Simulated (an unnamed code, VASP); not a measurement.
# HfO2: VASP beside the unnamed code, part 3 of 3

One calculation is typed for both programs; each brings its own data sets. How far apart do they land? The cell is taken from a series of runs on this material, whose earlier steps may have relaxed, scaled, displaced or heated it; both programs get it as it stands.

VASP 6.6.1 and the unnamed code.

So far: Starting point; the unnamed code: zone-centre phonons, PBEsol, pair 1; VASP: zone-centre phonons, PBEsol, pair 1; Side by side.

### 5. The unnamed code: zone-centre phonons, PBEsol, pair 2

Level of this step: the unnamed code beside VASP: Kohn-Sham DFT, plane waves, PBEsol (unnamed code).

Second derivatives magnify differences that forces hide, and they need a tight electronic threshold. The cell compared in this pair holds 32.50 Å³, against 32.39 Å³ for the pair before.

The cell is taken from a series of runs on this material, whose earlier steps may have relaxed, scaled, displaced or heated it; both programs get it as it stands.

The input, input.yaml:

```yaml
crystal:
  lattice:
    - [0.0809652629, 2.5421793677, 2.5171530486]
    - [2.5421793677, 0.0809652629, 2.5171530486]
    - [2.6231446305, 2.6231446305, -1.0e-10]
  atoms:
    - { symbol: O, position: [0.2453876439, 0.2453876439, 0.2546123561] }
    - { symbol: O, position: [0.7546123561, 0.7546123561, 0.7453876439] }
    - { symbol: Hf, position: [0.0, 0.0, 0.0] }
kpoints:
  mp_grid: { grid: [8, 8, 8] }
hamiltonian:
  xc: pbesol
  pseudopotentials: { kind: paw, paw: { folder: soft_1 }, xc_functional: pbe }
scf:
  occupations: { method: fixed }
output:
  eigenvalues: true
phonons:
  method: dfpt
```

Command:

```bash
$ dft run input.yaml --threads 4 --pin off --max-ram 10240MiB --backend cpu --events-out ev --progress --plain --runs-dir out
```

Numbers of over 12 decimals in the logs are rounded to 6 here.

Output:

```text
[...]
Crystal: 3 atoms, lattice volume = 32.502 Å³
Basis set: ecut = 420 eV, 631 PW (Γ), exchange–correlation on 60×60×60 points (8 copies of the dense FFT grid, shifted against one another)
Bands: 23, of which v1, the nominal top of the filled ones, is band 19 counted from 1 (18 counted from 0)
Symmetry: 8 space group operations
k-points: 150 of 512 (irreducible under 2 space group operations, time reversal used)
[...]
k-point 2: bands = [... 15 lower, 10.5909, 12.7487, 13.2929, 13.2968, 19.1074, 19.2624, 21.6388, 23.4834]
  k-point 149: bands = [... 15 lower, 11.4232, 12.7774, 13.4065, 14.7883, 18.3793, 20.1733, 21.3915, 22.4463]
[...]
ASR residual: 1.526e-5 → 0.000e0 eV/Å²; symmetrization residual: 3.985e-7 eV/Å²
  ASR residual per site (eV/Å²): 7.85e-6 7.85e-6 1.53e-5
  Γ frequencies (cm⁻¹): 0.00 0.00 0.00 176.51 230.58 257.97 553.09 571.15 584.62
[...]
[key lines of the parts left out:]
SCF converged after 10 iterations
Free energy (F): -16725.815455 eV
Fermi energy:    14.788257 eV
```

It took 12 s on 4 threads of Arm Neoverse V2, shared host; peak memory 0.66 GiB.

### 6. VASP: zone-centre phonons, PBEsol, pair 2

The same cell, functional and mesh now go to VASP, with its own data sets.

The input, INCAR:

```
SYSTEM = HfO2
PREC = Accurate
ENCUT = 600
EDIFF = 1E-08
NELM = 120
ISMEAR = 0
SIGMA = 0.01
LREAL = .FALSE.
ALGO = Normal
GGA = PS
NBANDS = 17
LASPH = .TRUE.
LORBIT = 11
LWAVE = .FALSE.
LCHARG = .FALSE.
ISIF = 2
IBRION = 8
GGA_COMPAT = .FALSE.
EFERMI = MIDGAP
KPAR = 2
```

The input, POSCAR:

```
HfO2
1.0
    0.0809652629      2.5421793677      2.5171530486
    2.5421793677      0.0809652629      2.5171530486
    2.6231446305      2.6231446305     -0.0000000001
O Hf
2 1
Direct
    0.2453876439      0.2453876439      0.2546123561
    0.7546123561      0.7546123561      0.7453876439
    0.0000000000      0.0000000000      0.0000000000
```

The input, KPOINTS:

```
Automatic mesh
0
Gamma
8 8 8
0 0 0
```

Potentials, in the order of the species: O and Hf_pv (PBE family, release 64).

Command:

```bash
$ mpirun -np 2 vasp_std
```

Output:

```text
[banner, memory and clock lines left out]
running    2 mpi-ranks, on    1 nodes
[...]
[... a notice as in an earlier step ...]

 LDA part: xc-table for (Slater+PW92), standard interpolation
 POSCAR, INCAR and KPOINTS ok, starting setup
[...]
entering main loop
       N       E                     dE             d eps       ncg     rms          rms(c)
DAV:   1     0.100730386978E+03    0.10073E+03   -0.13903E+04  3230   0.143E+03
DAV:   2    -0.327082447130E+02   -0.13344E+03   -0.12936E+03  4269   0.313E+02
DAV:   3    -0.368092989609E+02   -0.41011E+01   -0.40912E+01  3722   0.498E+01
DAV:   4    -0.368325534960E+02   -0.23255E-01   -0.23249E-01  4275   0.416E+00
[...]
DAV:  13    -0.315926477354E+02   -0.46265E-06   -0.73756E-07  4031   0.738E-03    0.789E-03
DAV:  14    -0.315926478123E+02   -0.76876E-07   -0.54349E-08  3739   0.185E-03    0.121E-03
DAV:  15    -0.315926478032E+02    0.90365E-08   -0.51800E-09  2496   0.530E-04
   1 F= -.31592648E+02 E0= -.31592648E+02  d E =0.000000E+00
[...]
RMM:  14    -0.224700363184E+00   -0.19336E-08   -0.20090E-07  9623   0.145E-05    0.995E-07
RMM:  15    -0.224700364123E+00   -0.93872E-09   -0.10145E-07  8061   0.117E-05    0.955E-07
RMM:  16    -0.224700364940E+00   -0.81680E-09   -0.57096E-08  7443   0.102E-05    0.365E-07
 first order change of Fermi-energy   0.59052E-04
 force on displaced ion       3 direction 1 :  -4.653   1.759   0.000
 Linear response progress:
  Degree of freedom:   4/  4
       N       E                     dE             d eps       ncg     rms          rms(c)
RMM:   1    -0.233156796638E+00   -0.23316E+00    0.21943E+00  3975   0.968E+00
RMM:   2    -0.226683104830E+00    0.64737E-02   -0.28971E-02  4868   0.116E+00    0.778E-01
RMM:   3    -0.225804229811E+00    0.87888E-03   -0.10029E-03  5844   0.159E-01    0.411E-01
RMM:   4    -0.225107987527E+00    0.69624E-03   -0.12703E-04  6313   0.681E-02    0.187E-01
[...]
RMM:  14    -0.224727199773E+00   -0.23819E-08   -0.22762E-07  6148   0.174E-05    0.121E-05
RMM:  15    -0.224727204473E+00   -0.47003E-08   -0.11217E-07  5151   0.134E-05    0.475E-06
RMM:  16    -0.224727203253E+00    0.12203E-08   -0.61347E-08  4477   0.114E-05    0.315E-06
 first order change of Fermi-energy   0.66585E-04
 force on displaced ion       3 direction 3 :  -0.000  -0.000  -5.086
 Linear response finished
```

From OUTCAR (step 6):

```text
  Total       -1.6934960     -1.6934960     -0.7862033     -0.8726011      0.0000000      0.0000000
  in kB      -83.4802050    -83.4802050    -38.7555753    -43.0145195      0.0000000      0.0000000
  external PRESSURE =     -68.5719951 kB  Pullay stress =       0.0000000 kB

 POSITION                                       TOTAL-FORCE (eV/Angst)
 -----------------------------------------------------------------------------------
      1.31157      1.31157      1.23536         0.000000      0.000000      0.033297
      3.93472      3.93472      3.79895        -0.000000     -0.000000     -0.033297
      0.00000      0.00000      0.00000        -0.000000     -0.000000     -0.000000
 -----------------------------------------------------------------------------------
    total drift:                               -0.000000     -0.000000     -0.000000

[... 1 part as in an earlier step ...]

[... 1 further part left out ...]
```

### 7. Side by side

What differs besides the data sets and the points named for the pairs above, as far as they apply: the data sets hold 38 valence electrons in the unnamed code (on its PAW soft_1 files) and 22 in VASP. Total energies have different zeros and are not compared.

Compared:

```tsv
quantity	unnamed code	VASP	difference
optical mode 1 (cm⁻¹)	176.5	170.6	+3.45 %
optical mode 2 (cm⁻¹)	230.6	225.5	+2.26 %
optical mode 3 (cm⁻¹)	258.0	253.3	+1.84 %
optical mode 4 (cm⁻¹)	553.1	549.5	+0.65 %
optical mode 5 (cm⁻¹)	571.1	567.6	+0.63 %
optical mode 6 (cm⁻¹)	584.6	581.0	+0.62 %
```

Modes are paired by rising frequency, not by their patterns, so a pair may set unlike modes beside each other; they are those without the splitting of longitudinal modes.

### 8. Outcome

| Property | Result |
| --- | --- |
| r.m.s. difference of the optical zone-centre modes, each program's sorted by frequency (zone-centre phonons, PBEsol, pair 1) | 4.5 cm⁻¹ |
| difference in optical mode 1 (zone-centre phonons, PBEsol, pair 1) | +2.9 % |
| r.m.s. difference of the optical zone-centre modes, each program's sorted by frequency (zone-centre phonons, PBEsol, pair 2) | 4.5 cm⁻¹ |
| difference in optical mode 1 (zone-centre phonons, PBEsol, pair 2) | +3.5 % |

**Reading.** The r.m.s. difference of the optical zone-centre modes, each program's sorted by frequency is 4.5 cm⁻¹ (zone-centre phonons, PBEsol, pair 1). The data sets hold unlike numbers of valence electrons (38 in the unnamed code and 22 in VASP), so part of the differences may come from the potentials. Among the rows given in per cent, the largest difference of the zone-centre phonons, PBEsol, pair 1 pair is in optical mode 1, +2.9 %. Among the rows given in per cent, the largest difference of the zone-centre phonons, PBEsol, pair 2 pair is in optical mode 1, +3.5 %. Such differences can come from data sets, numerical settings and the points named under the comparisons, not from the functional's error against experiment.

[Lines on the potential files, build, host, timing and source positions are cut from VASP's logs without a mark.]

[Logs are printed without paths, hosts, clocks, repeated set-up lines and the standing remarks that a program may print on its own settings, such as how far it seeks lower states.]

[Hosts, paths, dates, database ids (printed as entryN), source tags and the programs' standing remarks are cut or masked in the printed files.]

[VASP runs that did not converge can be left out without a line of their own.]
